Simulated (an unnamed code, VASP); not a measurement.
**BP in two plane-wave programs**

Aim: how closely do two programs agree when they are given the same cell, functional and k mesh? The cell is taken from a series of runs on this material, whose earlier steps may have relaxed, scaled, displaced or heated it; both programs get it as it stands.

Method: plane waves, with VASP 6.6.1 beside it; PBE, in the unnamed code.

## (1) The structure

The structure is trigonal, space group R3m (No. 160). Conventional cell: a = 3.248 Å, b = 3.248 Å, c = 7.863 Å, α = 90.00°, β = 90.00°, γ = 120.00°. Nearest to B lie 4 P at 1.97 to 1.98 Å. Nearest to P lie 4 B at 1.97 to 1.98 Å. Farther neighbours are not listed.

Coordinates:

```cif
data_structure
_symmetry_space_group_name_H-M 'P 1'
_symmetry_Int_Tables_number 1
_cell_length_a 3.2229
_cell_length_b 3.2229
_cell_length_c 3.2229
_cell_angle_alpha 60.520
_cell_angle_beta 60.520
_cell_angle_gamma 60.520
_cell_volume 23.95
loop_
_atom_site_label
_atom_site_type_symbol
_atom_site_fract_x
_atom_site_fract_y
_atom_site_fract_z
_atom_site_occupancy
B1 B 0.00031 0.00031 0.00031 1
P2 P 0.74969 0.74969 0.74969 1
```

## (2) VASP: zone-centre phonons, PBE, pair 1

Second derivatives magnify differences that forces hide, and they need a tight electronic threshold.

Lines of VASP's logs that name or quote its potential files are left out.

INCAR

```
SYSTEM = BP
PREC = Accurate
ENCUT = 500
EDIFF = 1E-08
NELM = 120
ISMEAR = 0
SIGMA = 0.01
LREAL = .FALSE.
ALGO = Normal
GGA = PE
NBANDS = 10
LORBIT = 11
LWAVE = .FALSE.
LCHARG = .FALSE.
ISIF = 2
IBRION = 8
LEPSILON = .TRUE.
LASPH = .TRUE.
GGA_COMPAT = .FALSE.
EFERMI = MIDGAP
KPAR = 2
```

POSCAR

```
BP
1.0
   -0.0179402995      2.2789062223      2.2789062223
    2.2789062223     -0.0179402995      2.2789062223
    2.2789062223      2.2789062223     -0.0179402995
B P
1 1
Direct
    0.0003113179      0.0003113179      0.0003113179
    0.7496886821      0.7496886821      0.7496886821
```

KPOINTS

```
Automatic mesh
0
Gamma
12 12 12
0 0 0
```

PAW data sets: B and P (PBE family, release 64).

Command:

```sh
mpirun -np 2 vasp_std
```

Numbers of over 12 decimals in the logs are rounded to 6 here.

Output:

```text
[banner, memory and clock lines left out]
running    2 mpi-ranks, on    1 nodes
 distrk:  each k-point on    1 cores,    2 groups
 distr:  one band on    1 cores,    1 groups

 POSCAR found type information on POSCAR B P
 POSCAR found :  2 types and       2 ions
 LDA part: xc-table for (Slater+PW92), standard interpolation
 POSCAR, INCAR and KPOINTS ok, starting setup
 FFT: planning ... GRIDC
 FFT: planning ... GRID_SOFT
 FFT: planning ... GRID
 WAVECAR not read
 entering main loop
       N       E                     dE             d eps       ncg     rms          rms(c)
DAV:   1     0.844801992926E+01    0.84480E+01   -0.38776E+03  3804   0.696E+02
DAV:   2    -0.130624221173E+02   -0.21510E+02   -0.20629E+02  5352   0.109E+02
DAV:   3    -0.135781678674E+02   -0.51575E+00   -0.51466E+00  4592   0.156E+01
DAV:   4    -0.135802398105E+02   -0.20719E-02   -0.20717E-02  4818   0.112E+00
DAV:   5    -0.135802484403E+02   -0.86298E-05   -0.86297E-05  4584   0.674E-02    0.695E+00
DAV:   6    -0.130145249946E+02    0.56572E+00   -0.13781E+00  4240   0.538E+00    0.377E+00
DAV:   7    -0.129312699045E+02    0.83255E-01   -0.21722E-01  4938   0.249E+00    0.129E+00
DAV:   8    -0.129236536016E+02    0.76163E-02   -0.27387E-02  4414   0.973E-01    0.196E-01
DAV:   9    -0.129239687442E+02   -0.31514E-03   -0.66851E-04  4340   0.186E-01    0.114E-01
DAV:  10    -0.129241686403E+02   -0.19990E-03   -0.28942E-04  4530   0.111E-01    0.287E-02
DAV:  11    -0.129241782239E+02   -0.95836E-05   -0.10278E-05  4904   0.230E-02    0.296E-02
DAV:  12    -0.129241792708E+02   -0.10469E-05   -0.37843E-06  4338   0.107E-02    0.668E-03
DAV:  13    -0.129241792384E+02    0.32455E-07   -0.84726E-08  4906   0.215E-03    0.374E-03
DAV:  14    -0.129241793141E+02   -0.75708E-07   -0.26779E-08  4196   0.103E-03    0.162E-04
DAV:  15    -0.129241792982E+02    0.15917E-07   -0.20604E-09  2194   0.298E-04    0.521E-04
DAV:  16    -0.129241793008E+02   -0.26339E-08   -0.45874E-10  2024   0.122E-04
   1 F= -.12924179E+02 E0= -.12924179E+02  d E =0.000000E+00
 Linear response reoptimize wavefunctions to high precision
DAV:   1    -0.129241792993E+02    0.15139E-08   -0.32820E-11  2346   0.376E-05
DAV:   2    -0.129241792993E+02    0.56843E-11   -0.21275E-12  1992   0.110E-05
 Linear response G [H, r] |phi>, progress :
  Direction:   1
       N       E                     dE             d eps       ncg     rms
RMM:   1    -0.410792398281E+02   -0.41079E+02   -0.59668E+01  9560   0.445E+01
RMM:   2    -0.306161524069E+02    0.10463E+02   -0.28528E+00  6155   0.113E+01
RMM:   3    -0.305973636384E+02    0.18789E-01   -0.51935E-02  6504   0.126E+00
RMM:   4    -0.305954826587E+02    0.18810E-02    0.58225E-03  6723   0.161E-01
RMM:   5    -0.305960759004E+02   -0.59324E-03    0.38241E-04  6723   0.219E-02
RMM:   6    -0.305961045889E+02   -0.28688E-04    0.10788E-04  6901   0.341E-03
RMM:   7    -0.305961132637E+02   -0.86748E-05    0.15394E-05  6745   0.615E-04
RMM:   8    -0.305961135785E+02   -0.31479E-06    0.53045E-06  5975   0.179E-04
RMM:   9    -0.305961136144E+02   -0.35860E-07    0.10701E-05  4849   0.121E-04
RMM:  10    -0.305961135728E+02    0.41571E-07    0.25572E-05  4249   0.118E-04
RMM:  11    -0.305961141745E+02   -0.60173E-06    0.76533E-05  3536   0.119E-04
RMM:  12    -0.305961138224E+02    0.35210E-06   -0.99527E-06  2933   0.118E-04
 Linear response G [H, r] |phi>, progress :
  Direction:   2
       N       E                     dE             d eps       ncg     rms
RMM:   1    -0.409510874519E+02   -0.40951E+02   -0.83803E+01  9646   0.430E+01
RMM:   2    -0.340490781629E+02    0.69020E+01   -0.19853E+00  6143   0.983E+00
RMM:   3    -0.340477763548E+02    0.13018E-02   -0.42497E-02  6525   0.104E+00
RMM:   4    -0.340450806159E+02    0.26957E-02    0.89762E-03  6772   0.137E-01
RMM:   5    -0.340459545735E+02   -0.87396E-03    0.58803E-04  6776   0.185E-02
RMM:   6    -0.340459983974E+02   -0.43824E-04    0.15831E-04  6975   0.291E-03
RMM:   7    -0.340460122926E+02   -0.13895E-04    0.14579E-05  6739   0.515E-04
RMM:   8    -0.340460128590E+02   -0.56639E-06   -0.29911E-06  5871   0.149E-04
RMM:   9    -0.340460127682E+02    0.90789E-07   -0.66411E-07  5049   0.103E-04
RMM:  10    -0.340460127577E+02    0.10564E-07   -0.13663E-06  4570   0.101E-04
RMM:  11    -0.340460127629E+02   -0.51917E-08    0.21867E-06  3688   0.100E-04
RMM:  12    -0.340460127642E+02   -0.13520E-08    0.24316E-06  2963   0.101E-04
 Linear response G [H, r] |phi>, progress :
  Direction:   3
       N       E                     dE             d eps       ncg     rms
RMM:   1    -0.276656884924E+02   -0.27666E+02    0.44000E+01  9470   0.423E+01
RMM:   2    -0.226778974022E+02    0.49878E+01   -0.25052E+00  6146   0.103E+01
RMM:   3    -0.226511293875E+02    0.26768E-01   -0.53270E-02  6478   0.117E+00
RMM:   4    -0.226491236558E+02    0.20057E-02    0.25707E-03  6753   0.153E-01
RMM:   5    -0.226494091284E+02   -0.28547E-03    0.19384E-04  6722   0.217E-02
RMM:   6    -0.226494243472E+02   -0.15219E-04    0.54804E-05  6924   0.344E-03
RMM:   7    -0.226494293444E+02   -0.49972E-05    0.27900E-06  6662   0.611E-04
RMM:   8    -0.226494299254E+02   -0.58103E-06   -0.27102E-06  5982   0.156E-04
RMM:   9    -0.226494299102E+02    0.15253E-07   -0.28212E-06  5042   0.911E-05
[...]
RMM:   5    -0.583557114515E+00   -0.69519E-02   -0.21412E-04 15977   0.103E-01    0.217E-02
RMM:   6    -0.583696426209E+00   -0.13931E-03   -0.37367E-06 16629   0.136E-02    0.107E-02
RMM:   7    -0.583959021336E+00   -0.26260E-03   -0.19100E-06 16127   0.103E-02    0.578E-04
RMM:   8    -0.583971625644E+00   -0.12604E-04   -0.21904E-08 17350   0.994E-04    0.272E-04
RMM:   9    -0.583975027084E+00   -0.34014E-05   -0.36732E-09 16708   0.511E-04    0.148E-04
RMM:  10    -0.583975922491E+00   -0.89541E-06    0.14168E-09 15507   0.889E-05    0.228E-05
RMM:  11    -0.583976022228E+00   -0.99737E-07    0.96977E-09 11938   0.580E-05    0.116E-05
RMM:  12    -0.583976014610E+00    0.76179E-08   -0.35146E-08  6268   0.315E-05    0.126E-06
 change of polarisation eV/A/(eV/A) component  1 :     1.089     0.185    -0.198
 dielectric tensor                  component  1 :     9.228     1.399    -1.494
 Linear response to external field, progress :
  Direction:   2
       N       E                     dE             d eps       ncg     rms          rms(c)
RMM:   1    -0.545832931423E+00   -0.54583E+00   -0.24478E+00 21789   0.300E+00
RMM:   2    -0.567553508701E+00   -0.21721E-01   -0.56691E-03 15544   0.461E-01    0.125E+00
RMM:   3    -0.556080632287E+00    0.11473E-01   -0.68808E-03 15971   0.478E-01    0.717E-01
RMM:   4    -0.576604779358E+00   -0.20524E-01   -0.72610E-03 15776   0.509E-01    0.130E-01
RMM:   5    -0.583558427240E+00   -0.69536E-02   -0.21442E-04 15978   0.103E-01    0.218E-02
RMM:   6    -0.583697436329E+00   -0.13901E-03   -0.37064E-06 16629   0.136E-02    0.107E-02
RMM:   7    -0.583960145067E+00   -0.26271E-03   -0.19331E-06 16112   0.103E-02    0.578E-04
RMM:   8    -0.583972650132E+00   -0.12505E-04   -0.37201E-08 17356   0.988E-04    0.272E-04
RMM:   9    -0.583976054937E+00   -0.34048E-05   -0.11136E-08 16689   0.512E-04    0.147E-04
RMM:  10    -0.583976936855E+00   -0.88192E-06   -0.53429E-09 15515   0.883E-05    0.228E-05
RMM:  11    -0.583977037412E+00   -0.10056E-06    0.14737E-09 11953   0.580E-05    0.117E-05
RMM:  12    -0.583977028360E+00    0.90525E-08    0.18514E-08  6229   0.315E-05    0.125E-06
 change of polarisation eV/A/(eV/A) component  2 :     0.101     1.089    -0.113
 dielectric tensor                  component  2 :     0.760     9.228    -0.854
 Linear response to external field, progress :
  Direction:   3
       N       E                     dE             d eps       ncg     rms          rms(c)
RMM:   1    -0.545789153562E+00   -0.54579E+00   -0.24474E+00 21790   0.300E+00
RMM:   2    -0.567552318976E+00   -0.21763E-01   -0.57039E-03 15541   0.461E-01    0.125E+00
RMM:   3    -0.556080521178E+00    0.11472E-01   -0.68815E-03 15968   0.478E-01    0.717E-01
RMM:   4    -0.576602568576E+00   -0.20522E-01   -0.72497E-03 15778   0.509E-01    0.130E-01
RMM:   5    -0.583557121522E+00   -0.69546E-02   -0.21377E-04 15975   0.103E-01    0.217E-02
RMM:   6    -0.583697080923E+00   -0.13996E-03   -0.35468E-06 16623   0.136E-02    0.107E-02
RMM:   7    -0.583959465968E+00   -0.26239E-03   -0.18523E-06 16119   0.103E-02    0.578E-04
RMM:   8    -0.583972096249E+00   -0.12630E-04    0.31924E-09 17370   0.994E-04    0.272E-04
RMM:   9    -0.583975495100E+00   -0.33989E-05    0.45812E-10 16678   0.511E-04    0.148E-04
RMM:  10    -0.583976390761E+00   -0.89566E-06    0.12493E-09 15501   0.889E-05    0.228E-05
RMM:  11    -0.583976490815E+00   -0.10005E-06   -0.20531E-09 11941   0.581E-05    0.116E-05
RMM:  12    -0.583976482747E+00    0.80681E-08   -0.15606E-08  6234   0.317E-05    0.125E-06
 change of polarisation eV/A/(eV/A) component  3 :     0.184    -0.197     1.089
 dielectric tensor                  component  3 :     1.392    -1.487     9.228
 Linear response DOF=           2
 Linear response progress:
  Degree of freedom:   1/  2
       N       E                     dE             d eps       ncg     rms          rms(c)
RMM:   1    -0.445975129968E-01   -0.44598E-01   -0.33651E-03 23506   0.114E+00
RMM:   2    -0.411682244751E-01    0.34293E-02   -0.14790E-03 14991   0.240E-01    0.137E-01
RMM:   3    -0.411636594957E-01    0.45650E-05   -0.24049E-04 15689   0.793E-02    0.733E-02
RMM:   4    -0.415177477842E-01   -0.35409E-03   -0.21541E-04 15264   0.761E-02    0.955E-03
RMM:   5    -0.414781148718E-01    0.39633E-04   -0.54447E-06 16237   0.116E-02    0.116E-03
RMM:   6    -0.414767870472E-01    0.13278E-05   -0.16214E-07 16262   0.153E-03    0.522E-04
RMM:   7    -0.414752539630E-01    0.15331E-05   -0.12010E-07 16474   0.464E-04    0.128E-04
RMM:   8    -0.414755424908E-01   -0.28853E-06   -0.41462E-08 16784   0.131E-04    0.320E-05
RMM:   9    -0.414754283230E-01    0.11417E-06    0.35509E-08 16938   0.416E-05    0.754E-06
RMM:  10    -0.414754803798E-01   -0.52057E-07    0.17914E-08 17018   0.160E-05    0.302E-06
RMM:  11    -0.414754760923E-01    0.42876E-08    0.28681E-08 16232   0.829E-06    0.396E-07
 first order change of Fermi-energy   0.24157E+01
 force on displaced ion       1 direction 1 : -18.111  -0.213  -0.213
 Born effective charge ion    1 direction 1 :  -0.417  -0.008  -0.008
 Linear response progress:
  Degree of freedom:   2/  2
       N       E                     dE             d eps       ncg     rms          rms(c)
RMM:   1    -0.434759542329E-01   -0.43476E-01    0.68698E-03 22424   0.142E+00
RMM:   2    -0.407899064588E-01    0.26860E-02   -0.12254E-04 14770   0.221E-01    0.144E-01
RMM:   3    -0.408669312771E-01   -0.77025E-04   -0.89108E-06 15759   0.368E-02    0.824E-02
RMM:   4    -0.411179909863E-01   -0.25106E-03   -0.68129E-05 15516   0.375E-02    0.846E-03
RMM:   5    -0.410837235872E-01    0.34267E-04   -0.32334E-06 16441   0.605E-03    0.430E-03
RMM:   6    -0.410742392637E-01    0.94843E-05   -0.68703E-07 16357   0.106E-03    0.229E-03
RMM:   7    -0.410728091494E-01    0.14301E-05   -0.11260E-06 16244   0.615E-04    0.464E-04
RMM:   8    -0.410717627708E-01    0.10464E-05   -0.13878E-07 16542   0.222E-04    0.539E-05
RMM:   9    -0.410717922007E-01   -0.29430E-07   -0.87601E-08 17012   0.443E-05    0.389E-05
RMM:  10    -0.410717509545E-01    0.41246E-07   -0.32094E-08 17019   0.144E-05    0.536E-06
RMM:  11    -0.410717499442E-01    0.10103E-08    0.57417E-08 16303   0.648E-06    0.645E-07
 first order change of Fermi-energy  -0.24154E+01
 force on displaced ion       2 direction 1 : -18.108  -0.214  -0.214
 Born effective charge ion    2 direction 1 :   0.414   0.008   0.008
 Born effective charges drift removed
 Linear response finished
```

OUTCAR, selected parts (step 2):

```text
ion  position               nearest neighbor table
   1  0.000  0.000  0.000-   2 1.97   2 1.98   2 1.98   2 1.98
   2  0.750  0.750  0.750-   1 1.97   1 1.98   1 1.98   1 1.98

  LATTYP: Found a trigonal (rhomboedric) cell.
 ALAT       =     3.2229100196
 COS(alpha) =     0.4921124220

 Subroutine GETGRP returns: Found  6 space group operations
 (whereof  6 operations were pure point group operations)

The static configuration has the point symmetry C_3v.

 Found    189 irreducible k-points:

   k-points           NKPTS =    189   k-points in BZ     NKDIM =    189   number of bands    NBANDS=     10

   dimension x,y,z NGX =    24 NGY =   24 NGZ =   24
   dimension x,y,z NGXF=    48 NGYF=   48 NGZF=   48

   ENCUT  =  500.0 eV  36.75 Ry    6.06 a.u.   5.88  5.88  5.88*2*pi/ulx,y,z

   NELECT =       8.0000    total number of electrons

 k-points in reciprocal lattice and weights: Automatic mesh
   0.00000000  0.00000000  0.00000000       0.001
   0.08333333  0.00000000  0.00000000       0.003
   0.16666667  0.00000000  0.00000000       0.003
   0.25000000  0.00000000  0.00000000       0.003
   0.33333333  0.00000000  0.00000000       0.003
   0.41666667  0.00000000  0.00000000       0.003
   0.50000000  0.00000000  0.00000000       0.002
   0.08333333  0.08333333  0.00000000       0.003
   0.16666667  0.08333333  0.00000000       0.007
[...]
-0.41666667  0.50000000  0.41666667       0.003
   0.50000000  0.50000000  0.50000000       0.001

 average (electrostatic) potential at core
       1 -25.1454       2 -81.5598

  Total       -0.4475419     -0.4475419     -0.4475419      0.2097499      0.2097499      0.2097499
  in kB      -29.9389595    -29.9389595    -29.9389595     14.0315184     14.0315184     14.0315184
  external PRESSURE =     -29.9389595 kB  Pullay stress =       0.0000000 kB

  energy-cutoff  :      500.00
  volume of cell :       23.95
      direct lattice vectors                 reciprocal lattice vectors
    -0.017940299  2.278906222  2.278906222    -0.216829525  0.218550023  0.218550023
     2.278906222 -0.017940299  2.278906222     0.218550023 -0.216829525  0.218550023
     2.278906222  2.278906222 -0.017940299     0.218550023  0.218550023 -0.216829525

 POSITION                                       TOTAL-FORCE (eV/Angst)
 -----------------------------------------------------------------------------------
      0.00141      0.00141      0.00141        -0.000474     -0.000474     -0.000474
      3.40349      3.40349      3.40349         0.000474      0.000474      0.000474
 -----------------------------------------------------------------------------------
    total drift:                               -0.000005     -0.000005     -0.000005

 MACROSCOPIC STATIC DIELECTRIC TENSOR (including local field effects in DFT)
 ------------------------------------------------------
           9.227861    -0.047295    -0.047295
          -0.047295     9.227861    -0.047295
          -0.047295    -0.047295     9.227861
 ------------------------------------------------------

 PIEZOELECTRIC TENSOR (including local field effects)  for field in x, y, z        (C/m^2)
          XX          YY          ZZ          XY          YZ          ZX
  --------------------------------------------------------------------------------
  x    -0.00760    -0.00560    -0.00560    -0.00710    -0.06852    -0.00710
  y    -0.00560    -0.00760    -0.00560    -0.00710    -0.00710    -0.06852
  z    -0.00560    -0.00560    -0.00760    -0.06852    -0.00710    -0.00710

 BORN EFFECTIVE CHARGES (including local field effects) (in |e|, cummulative output)
 ---------------------------------------------------------------------------------
 ion    1
    1    -0.41592    -0.00791    -0.00791
    2    -0.00791    -0.41592    -0.00791
    3    -0.00791    -0.00791    -0.41592
 ion    2
    1     0.41592     0.00791     0.00791
    2     0.00791     0.41592     0.00791
    3     0.00791     0.00791     0.41592

 Eigenvectors and eigenvalues of the dynamical matrix
 ----------------------------------------------------

   1 f  =   23.776500 THz   149.392153 2PiTHz  793.098656 cm-1    98.331657 meV
             X         Y         Z           dx          dy          dz
      0.001413  0.001413  0.001413    -0.497084   -0.497084   -0.497084
      3.403491  3.403491  3.403491     0.293668    0.293668    0.293668

   2 f  =   23.362515 THz   146.791009 2PiTHz  779.289608 cm-1    96.619554 meV
             X         Y         Z           dx          dy          dz
      0.001413  0.001413  0.001413     0.344179   -0.702947    0.358767
      3.403491  3.403491  3.403491    -0.203319    0.415255   -0.211936

   3 f  =   23.362515 THz   146.791009 2PiTHz  779.289608 cm-1    96.619554 meV
             X         Y         Z           dx          dy          dz
      0.001413  0.001413  0.001413    -0.612981    0.008422    0.604558
      3.403491  3.403491  3.403491     0.362109   -0.004975   -0.357134

   4 f/i=    0.000174 THz     0.001090 2PiTHz    0.005787 cm-1     0.000718 meV
             X         Y         Z           dx          dy          dz
      0.001413  0.001413  0.001413     0.293668    0.293668    0.293668
      3.403491  3.403491  3.403491     0.497084    0.497084    0.497084

   5 f/i=    0.000982 THz     0.006168 2PiTHz    0.032745 cm-1     0.004060 meV
             X         Y         Z           dx          dy          dz
      0.001413  0.001413  0.001413    -0.398130    0.301367    0.096763
      3.403491  3.403491  3.403491    -0.673957    0.510156    0.163801

   6 f/i=    0.000982 THz     0.006168 2PiTHz    0.032745 cm-1     0.004060 meV
             X         Y         Z           dx          dy          dz
      0.001413  0.001413  0.001413     0.118128    0.285727   -0.403855
      3.403491  3.403491  3.403491     0.199968    0.483680   -0.683648

 MACROSCOPIC STATIC DIELECTRIC TENSOR IONIC CONTRIBUTION
 ------------------------------------------------------
           0.072180     0.001896     0.001896
           0.001896     0.072180     0.001896
           0.001896     0.001896     0.072180
 ------------------------------------------------------

 ELASTIC MODULI CONTR FROM IONIC RELAXATION (kBar)
 Direction    XX          YY          ZZ          XY          YZ          ZX
 --------------------------------------------------------------------------------
 XX          -0.6867     -0.6409     -0.6409     -5.0640     -7.4369     -5.1189
 YY          -0.6409     -0.6867     -0.6409     -5.1189     -5.0640     -7.4369
 ZZ          -0.6409     -0.6409     -0.6867     -7.4369     -5.1189     -5.0640
 XY          -5.0640     -5.1189     -7.4369   -132.5470    -12.5842    -12.5842
 YZ          -7.4369     -5.0640     -5.1189    -12.5842   -132.5470    -12.5842
 ZX          -5.1189     -7.4369     -5.0640    -12.5842    -12.5842   -132.5470
 --------------------------------------------------------------------------------

 PIEZOELECTRIC TENSOR IONIC CONTR  for field in x, y, z        (C/m^2)
          XX          YY          ZZ          XY          YZ          ZX
  --------------------------------------------------------------------------------
  x     0.00496     0.00327     0.00327     0.00453     0.09192     0.00655
  y     0.00327     0.00496     0.00327     0.00655     0.00453     0.09192
  z     0.00327     0.00327     0.00496     0.09192     0.00655     0.00453
```

Energies printed during the response cycles are not total energies of the cell.

(Part 1 of 3 ends here.)

[Lines on the potential files, build, host, timing and source positions are cut from VASP's logs without a mark.]

[Logs are printed without paths, hosts, clocks, repeated set-up lines and the standing remarks that a program may print on its own settings, such as how far it seeks lower states.]

[Hosts, paths, dates, database ids (printed as entryN), source tags and the programs' standing remarks are cut or masked in the printed files.]

[VASP runs that did not converge can be left out without a line of their own.]
